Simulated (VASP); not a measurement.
## Be2Ag: single point with PBE

The system is Be2Ag.

```
Be Ag
1.0
     0.00000    3.14350    3.14350
     3.14350    0.00000    3.14350
     3.14350    3.14350    0.00000
Be Ag
4 2
Direct
  0.12500 0.12500 0.12500
  0.62500 0.12500 0.12500
  0.12500 0.12500 0.62500
  0.12500 0.62500 0.12500
  0.50000 0.50000 0.50000
  0.75000 0.75000 0.75000
```

| Quantity | Value |
| --- | --- |
| Program | VASP 6.6.1 |
| Task | single point |
| Functional | PBE |
| Potentials or basis | VASP PAW PBE potentials, release 64 (Be, Ag) |
| Cutoff | 520 eV |
| k mesh | 6 × 6 × 6 |
| Occupations | gaussian, width 0.1 eV |
| Spin | no spin polarisation |
| Dipole correction | no |
| Further INCAR settings | ALGO = Normal; EDIFF = 1e-06; NBANDS = 24 |

```yaml
Pressure: 7.9 GPa
Band_gap_on_the_k_mesh: none (metal or under the smearing width)
```

Levels at points of the mesh, in eV from the Fermi level:
```csv
k point,band 13,band 14,band 15,band 16,band 17,band 18
"(0.00, 0.00, 0.00)",0.54,0.54,0.54,2.93,3.52,3.52
"(0.50, 0.00, 0.00)",-2.59,-0.78,-0.78,2.01,2.01,3.74
"(0.50, 0.50, 0.00)",-3.39,-3.39,-1.51,-1.51,5.78,5.78
```

Wall time 11 s on 1 thread of Intel(R) Xeon(R) 6975P-C (Granite Rapids), on a shared host, peak memory 0.2 GiB.
